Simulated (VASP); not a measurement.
## What goes wrong when the gap of CsI is computed with a bad input

Aim: see how common mistakes in a band-structure run show up, on CsI. The starting structure is a measured crystal structure from the Crystallography Open Database. Cell and atoms stay as given unless a step says otherwise.

Method: Kohn-Sham DFT with plane waves and PAW; LDA, in VASP 6.6.1.

## 1. Set-up

The structure is cubic, space group Pm-3m (No. 221). The conventional cell has a = 4.567 Å, b = 4.567 Å, c = 4.567 Å, α = 90.00°, β = 90.00°, γ = 90.00°. Cs has 8 I at 3.95 Å nearest. I has 8 Cs at 3.95 Å nearest. Farther neighbours and most contacts between anions are not listed.

As a file:

```cif
data_structure
_symmetry_space_group_name_H-M 'P 1'
_symmetry_Int_Tables_number 1
_cell_length_a 4.5667
_cell_length_b 4.5667
_cell_length_c 4.5667
_cell_angle_alpha 90.000
_cell_angle_beta 90.000
_cell_angle_gamma 90.000
_cell_volume 95.24
loop_
_atom_site_label
_atom_site_type_symbol
_atom_site_fract_x
_atom_site_fract_y
_atom_site_fract_z
_atom_site_occupancy
Cs1 Cs 0.00000 0.00000 0.00000 1
I2 I 0.50000 0.50000 0.50000 1
```

## 2. Reference bands

Contents of INCAR:

```
SYSTEM = CsI
PREC = Accurate
ENCUT = 350
EDIFF = 1E-06
NELM = 100
ISMEAR = 0
SIGMA = 0.03
LREAL = .FALSE.
ALGO = Normal
GGA = CA
NBANDS = 20
LORBIT = 11
LWAVE = .FALSE.
LCHARG = .FALSE.
KPAR = 4
```

Contents of POSCAR:

```
CsI
1.0
    4.5667000000      0.0000000000      0.0000000000
    0.0000000000      4.5667000000      0.0000000000
    0.0000000000      0.0000000000      4.5667000000
Cs I
1 1
Direct
    0.0000000000      0.0000000000      0.0000000000
    0.5000000000      0.5000000000      0.5000000000
```

Contents of KPOINTS:

```
Automatic mesh
0
Gamma
6 6 6
0 0 0
```

Contents of KPOINTS_OPT:

```
Line mode
10
Line-mode
Reciprocal
  0.00000000   0.00000000   0.00000000 GAMMA
  0.00000000   0.50000000   0.00000000 X

  0.00000000   0.50000000   0.00000000 X
  0.50000000   0.50000000   0.00000000 M

  0.50000000   0.50000000   0.00000000 M
  0.00000000   0.00000000   0.00000000 GAMMA

  0.00000000   0.00000000   0.00000000 GAMMA
  0.50000000   0.50000000   0.50000000 R

  0.50000000   0.50000000   0.50000000 R
  0.00000000   0.50000000   0.00000000 X

  0.50000000   0.50000000   0.00000000 M
  0.50000000   0.50000000   0.50000000 R
```

The projector-augmented-wave data sets are Cs_sv and I (LDA family, release 64).

Started as:

```console
mpirun -np 4 vasp_std
```

Output:

```text
[banner, memory and clock lines left out]
running    4 mpi-ranks, on    1 nodes
 distrk:  each k-point on    1 cores,    4 groups
 distr:  one band on    1 cores,    1 groups

 POSCAR found type information on POSCAR CsI
 POSCAR found :  2 types and       2 ions
 LDA part: xc-table for (Slater(with rela. corr.)+CA(PZ))
 , standard interpolation
 POSCAR, INCAR and KPOINTS ok, starting setup
 FFT: planning ... GRIDC
 FFT: planning ... GRID_SOFT
 FFT: planning ... GRID
 WAVECAR not read
 entering main loop
       N       E                     dE             d eps       ncg     rms          rms(c)
DAV:   1     0.654350056630E+02    0.65435E+02   -0.48346E+03   800   0.497E+02
DAV:   2    -0.101088613302E+01   -0.66446E+02   -0.61760E+02  1064   0.106E+02
DAV:   3    -0.622300115711E+01   -0.52121E+01   -0.51897E+01   992   0.303E+01
DAV:   4    -0.629173576424E+01   -0.68735E-01   -0.68727E-01  1112   0.409E+00
DAV:   5    -0.629185881716E+01   -0.12305E-03   -0.12305E-03   956   0.155E-01    0.157E+00
DAV:   6    -0.617324653490E+01    0.11861E+00   -0.49444E-02   916   0.110E+00    0.106E+00
DAV:   7    -0.614313267754E+01    0.30114E-01   -0.45721E-02   932   0.981E-01    0.481E-01
DAV:   8    -0.614248247038E+01    0.65021E-03   -0.84603E-03   896   0.347E-01    0.655E-02
DAV:   9    -0.614228082166E+01    0.20165E-03   -0.28606E-04   932   0.923E-02    0.411E-02
DAV:  10    -0.614230127999E+01   -0.20458E-04   -0.11490E-04   896   0.378E-02    0.312E-02
DAV:  11    -0.614229020044E+01    0.11080E-04   -0.44463E-05   876   0.251E-02    0.657E-03
DAV:  12    -0.614228867601E+01    0.15244E-05   -0.38097E-06   916   0.915E-03    0.405E-03
DAV:  13    -0.614228862386E+01    0.52150E-07   -0.35761E-07   504   0.225E-03
   1 F= -.61422886E+01 E0= -.61422886E+01  d E =-.135991E-11
 Start KPOINTS_OPT (optional k-point list driver)
k-point batch [1-20\60]
       N       E                     dE             ncg
DAV:   1    -0.504366176629E+03   -0.51254E+04      800
DAV:   2    -0.184077972246E+04   -0.13364E+04     1016
DAV:   3    -0.194429580648E+04   -0.10352E+03      992
DAV:   4    -0.194564190372E+04   -0.13461E+01     1008
DAV:   5    -0.194565190824E+04   -0.10005E-01      912
DAV:   6    -0.194565222258E+04   -0.31435E-03     1108
DAV:   7    -0.194565222489E+04   -0.23059E-05      812
DAV:   8    -0.194565222497E+04   -0.78021E-07      664
[...]
k-point batch [41-60\60]
       N       E                     dE             ncg
DAV:   1    -0.663393391917E+03   -0.84758E+04      800
DAV:   2    -0.191394532306E+04   -0.12506E+04     1096
DAV:   3    -0.200605945462E+04   -0.92114E+02     1016
DAV:   4    -0.200722429251E+04   -0.11648E+01     1136
DAV:   5    -0.200722796224E+04   -0.36697E-02      976
DAV:   6    -0.200722805649E+04   -0.94254E-04     1148
DAV:   7    -0.200722805757E+04   -0.10781E-05      860
DAV:   8    -0.200722805762E+04   -0.45120E-07      636
```

Elapsed: 12 s, on 4 MPI ranks of AMD EPYC 7R43, shared host; peak memory 0.5 GiB.

The logs omit lines about the potential files and the build; timing stands in the text.

From OUTCAR (step 2):

```text
ion  position               nearest neighbor table
   1  0.000  0.000  0.000-
   2  0.500  0.500  0.500-

  LATTYP: Found a simple cubic cell.
 ALAT       =     4.5667000000

 Subroutine GETGRP returns: Found 48 space group operations
 (whereof 48 operations were pure point group operations)

The static configuration has the point symmetry O_h .

 Found     20 irreducible k-points:

   k-points           NKPTS =     20   k-points in BZ     NKDIM =     20   number of bands    NBANDS=     20

   dimension x,y,z NGX =    28 NGY =   28 NGZ =   28
   dimension x,y,z NGXF=    56 NGYF=   56 NGZF=   56

   ENCUT  =  350.0 eV  25.72 Ry    5.07 a.u.   6.97  6.97  6.97*2*pi/ulx,y,z

   NELECT =      16.0000    total number of electrons

 k-points in reciprocal lattice and weights: Automatic mesh
   0.00000000  0.00000000  0.00000000       0.005
   0.16666667  0.00000000  0.00000000       0.028
   0.33333333  0.00000000  0.00000000       0.028
   0.50000000  0.00000000  0.00000000       0.014
   0.16666667  0.16666667  0.00000000       0.056
   0.33333333  0.16666667  0.00000000       0.111
   0.50000000  0.16666667  0.00000000       0.056
   0.33333333  0.33333333  0.00000000       0.056
   0.50000000  0.33333333  0.00000000       0.056
[...]
0.50000000  0.50000000  0.33333333       0.028
   0.50000000  0.50000000  0.50000000       0.005

 average (electrostatic) potential at core
       1 -48.1684       2 -93.8346

 E-fermi :   0.7859

 k-point     1 :       0.0000    0.0000    0.0000
  band No.  band energies     occupation
    ...
      4      -6.3760      2.00000
      5      -6.3760      2.00000
      6       0.5648      2.00000
      7       0.5648      2.00000
      8       0.5648      2.00000
      9       4.1926      0.00000
     10       4.6185      0.00000
     11       4.6185      0.00000
     12       8.3306      0.00000
     13       8.3306      0.00000
    ...

 k-point     2 :       0.1667    0.0000    0.0000
  band No.  band energies     occupation
    ...
      4      -6.3593      2.00000
      5      -6.3593      2.00000
      6       0.0631      2.00000
      7       0.5250      2.00000
      8       0.5250      2.00000
      9       4.7846      0.00000
     10       4.7948      0.00000
     11       5.2389      0.00000
     12       8.2364      0.00000
     13       8.2364      0.00000
    ...

 k-point     3 :       0.3333    0.0000    0.0000
  band No.  band energies     occupation
    ...
      4      -6.3255      2.00000
      5      -6.3255      2.00000
      6      -0.6729      2.00000
      7       0.4426      2.00000
      8       0.4426      2.00000
      9       5.2395      0.00000
     10       5.9963      0.00000
     11       6.5477      0.00000
     12       8.0482      0.00000
     13       8.2517      0.00000
    ...

  Total       -0.8128062     -0.8128062     -0.8128062     -0.0000000      0.0000000     -0.0000000
  in kB      -13.6738283    -13.6738283    -13.6738283     -0.0000000      0.0000000     -0.0000000
  external PRESSURE =     -13.6738283 kB  Pullay stress =       0.0000000 kB

  energy-cutoff  :      350.00
  volume of cell :       95.24
      direct lattice vectors                 reciprocal lattice vectors
     4.566700000  0.000000000  0.000000000     0.218976504  0.000000000  0.000000000
     0.000000000  4.566700000  0.000000000     0.000000000  0.218976504  0.000000000
     0.000000000  0.000000000  4.566700000     0.000000000  0.000000000  0.218976504

 POSITION                                       TOTAL-FORCE (eV/Angst)
 -----------------------------------------------------------------------------------
      0.00000      0.00000      0.00000         0.000000      0.000000      0.000000
      2.28335      2.28335      2.28335         0.000000      0.000000      0.000000
 -----------------------------------------------------------------------------------
    total drift:                               -0.000000      0.000000      0.000000

  FREE ENERGIE OF THE ION-ELECTRON SYSTEM (eV)
  ---------------------------------------------------
  free  energy   TOTEN  =        -6.1422886239 eV

  energy  without entropy=       -6.1422886239  energy(sigma->0) =       -6.14228862

 total charge
# of ion       s       p       d       tot
------------------------------------------
    1        1.839   4.678   0.031   6.548
    2        1.501   2.822   0.002   4.325
--------------------------------------------------
tot          3.340   7.499   0.033  10.873

[... 3 further parts left out ...]
```

Spin-orbit coupling is off here; with elements this heavy it can split and shift levels by tenths of an eV.

The reference gap is 3.537 eV.

## 3. Bands with one electron missing

A slip made on purpose: one electron missing. Against step 2 the input has NELECT = 15 (also changed: NELM).

Changes to INCAR since step 2:

```diff
@@ -4,3 +4,3 @@
 EDIFF = 1E-06
-NELM = 100
+NELM = 60
 ISMEAR = 0
@@ -15 +15,2 @@
 KPAR = 4
+NELECT = 15
```

POSCAR is that of step 2.

KPOINTS is that of step 2.

KPOINTS_OPT is that of step 2.

Started as:

```console
mpirun -np 4 vasp_std
```

Output:

```text
[... set-up lines as in an earlier step ...]
 entering main loop
       N       E                     dE             d eps       ncg     rms          rms(c)
DAV:   1     0.591508093853E+02    0.59151E+02   -0.43718E+03   800   0.445E+02
DAV:   2    -0.126103254612E+01   -0.60412E+02   -0.56864E+02  1064   0.995E+01
DAV:   3    -0.613230339264E+01   -0.48713E+01   -0.47935E+01   992   0.283E+01
DAV:   4    -0.619836990277E+01   -0.66067E-01   -0.66058E-01  1112   0.388E+00
DAV:   5    -0.619849056755E+01   -0.12066E-03   -0.12066E-03   956   0.149E-01BRMIX: very serious problems
 the old and the new charge density differ
 old charge density:    16.00000 new   15.00000
BRMIX: very serious problems
 the old and the new charge density differ
 old charge density:    16.00000 new   15.00000
BRMIX: very serious problems
 the old and the new charge density differ
 old charge density:    16.00000 new   15.00000
BRMIX: very serious problems
 the old and the new charge density differ
 old charge density:    16.00000 new   15.00000
    0.174E+00
[...]
DAV:  10    -0.622694538158E+01    0.20688E-05   -0.87197E-05   932   0.347E-02    0.360E-02
DAV:  11    -0.622694565023E+01   -0.26866E-06   -0.56879E-06   880   0.101E-02
   1 F= -.62269457E+01 E0= -.62260253E+01  d E =-.184060E-02
 Start KPOINTS_OPT (optional k-point list driver)
k-point batch [1-20\60]
       N       E                     dE             ncg
DAV:   1    -0.632403922106E+03   -0.48500E+04      800
DAV:   2    -0.184791448722E+04   -0.12155E+04     1024
DAV:   3    -0.194352566504E+04   -0.95611E+02     1012
DAV:   4    -0.194490415681E+04   -0.13785E+01     1056
DAV:   5    -0.194490986791E+04   -0.57111E-02      920
DAV:   6    -0.194491006038E+04   -0.19247E-03     1108
DAV:   7    -0.194491006059E+04   -0.21535E-06      784
[...]
k-point batch [41-60\60]
       N       E                     dE             ncg
DAV:   1    -0.754677901224E+03   -0.78073E+04      800
DAV:   2    -0.189802534083E+04   -0.11433E+04     1072
DAV:   3    -0.198412408330E+04   -0.86099E+02     1008
DAV:   4    -0.198532498408E+04   -0.12009E+01     1096
DAV:   5    -0.198532848384E+04   -0.34998E-02     1016
DAV:   6    -0.198532857057E+04   -0.86727E-04     1112
DAV:   7    -0.198532857328E+04   -0.27099E-05      876
DAV:   8    -0.198532857339E+04   -0.11253E-06      704
```

The job ended after 10 s (4 MPI ranks; peak memory 0.49 GiB).

OUTCAR, selected parts (step 3):

```text
  Total       -6.9547798     -6.9547798     -6.9547798     -0.0000000      0.0000000      0.0000000
  in kB     -117.0001768   -117.0001768   -117.0001768     -0.0000000      0.0000000      0.0000000
  external PRESSURE =    -117.0001768 kB  Pullay stress =       0.0000000 kB

  FREE ENERGIE OF THE ION-ELECTRON SYSTEM (eV)
  ---------------------------------------------------
  free  energy   TOTEN  =        -6.2269456502 eV

  energy  without entropy=       -6.2251050477  energy(sigma->0) =       -6.22602535

[... 3 parts as in an earlier step ...]

[... 1 further part left out ...]
[key lines of the parts left out:]
E-fermi :  -0.4572
```

With one electron missing there is no gap to read, since by its occupations the run counts as a metal (its levels may still leave one).

## 4. Bands with a wide metal-type smearing

A slip made on purpose: a wide metal-type smearing. Against step 2 the input has ISMEAR = 1 and SIGMA = 1 (also changed: NELM).

Changes to INCAR since step 3:

```diff
@@ -5,4 +5,4 @@
 NELM = 60
-ISMEAR = 0
-SIGMA = 0.03
+ISMEAR = 1
+SIGMA = 1
 LREAL = .FALSE.
@@ -15,2 +15 @@
 KPAR = 4
-NELECT = 15
```

POSCAR is that of step 3.

KPOINTS is that of step 3.

KPOINTS_OPT is that of step 3.

Started as:

```console
mpirun -np 4 vasp_std
```

Output:

```text
[... set-up lines as in an earlier step ...]
 entering main loop
       N       E                     dE             d eps       ncg     rms          rms(c)
DAV:   1     0.654917196707E+02    0.65492E+02   -0.48346E+03   800   0.497E+02
DAV:   2    -0.901392776588E+00   -0.66393E+02   -0.61736E+02  1064   0.106E+02
DAV:   3    -0.610512099316E+01   -0.52037E+01   -0.51764E+01   992   0.303E+01
DAV:   4    -0.617389055816E+01   -0.68770E-01   -0.68761E-01  1112   0.409E+00
[...]
DAV:  11    -0.603305015036E+01    0.98645E-05   -0.43558E-05   880   0.250E-02    0.667E-03
DAV:  12    -0.603304825700E+01    0.18934E-05   -0.40555E-06   904   0.945E-03    0.375E-03
DAV:  13    -0.603304822229E+01    0.34715E-07   -0.39366E-07   524   0.232E-03
   1 F= -.60330482E+01 E0= -.60955012E+01  d E =0.187359E+00
 Start KPOINTS_OPT (optional k-point list driver)
k-point batch [1-20\60]
       N       E                     dE             ncg
DAV:   1    -0.505098503040E+03   -0.51261E+04      800
DAV:   2    -0.184216996865E+04   -0.13371E+04     1016
DAV:   3    -0.194575461107E+04   -0.10358E+03      992
DAV:   4    -0.194710262023E+04   -0.13480E+01     1008
DAV:   5    -0.194711266221E+04   -0.10042E-01      912
DAV:   6    -0.194711297831E+04   -0.31610E-03     1108
DAV:   7    -0.194711298063E+04   -0.23228E-05      812
DAV:   8    -0.194711298071E+04   -0.79395E-07      664
[...]
k-point batch [41-60\60]
       N       E                     dE             ncg
DAV:   1    -0.664173943878E+03   -0.84765E+04      800
DAV:   2    -0.191528112375E+04   -0.12511E+04     1092
DAV:   3    -0.200742017978E+04   -0.92139E+02     1016
DAV:   4    -0.200858643015E+04   -0.11663E+01     1128
DAV:   5    -0.200859011167E+04   -0.36815E-02      984
DAV:   6    -0.200859020640E+04   -0.94729E-04     1140
DAV:   7    -0.200859020749E+04   -0.10841E-05      856
DAV:   8    -0.200859020753E+04   -0.43142E-07      640
```

Wall time 17 s (4 MPI ranks); peak memory 0.5 GiB; 65 s of CPU time.

From OUTCAR (step 4):

```text
  Total       -0.9210747     -0.9210747     -0.9210747      0.0000000      0.0000000     -0.0000000
  in kB      -15.4952291    -15.4952291    -15.4952291      0.0000000      0.0000000     -0.0000000
  external PRESSURE =     -15.4952291 kB  Pullay stress =       0.0000000 kB

  FREE ENERGIE OF THE ION-ELECTRON SYSTEM (eV)
  ---------------------------------------------------
  free  energy   TOTEN  =        -6.0330482223 eV

  energy  without entropy=       -6.2204072249  energy(sigma->0) =       -6.09550122

[... 3 parts as in an earlier step ...]

[... 1 further part left out ...]
[key lines of the parts left out:]
E-fermi :   1.0665
```

With a wide metal-type smearing the gap is 3.554 eV, +0.016 eV from the reference.

[end of part 1 of 2]

[Lines on the potential files, build, host, timing and source positions are cut from VASP's logs without a mark.]

[Logs are printed without paths, hosts, clocks, repeated set-up lines and the standing remarks that a program may print on its own settings, such as how far it seeks lower states.]

[Hosts, paths, dates, database ids (printed as entryN), source tags and the programs' standing remarks are cut or masked in the printed files.]
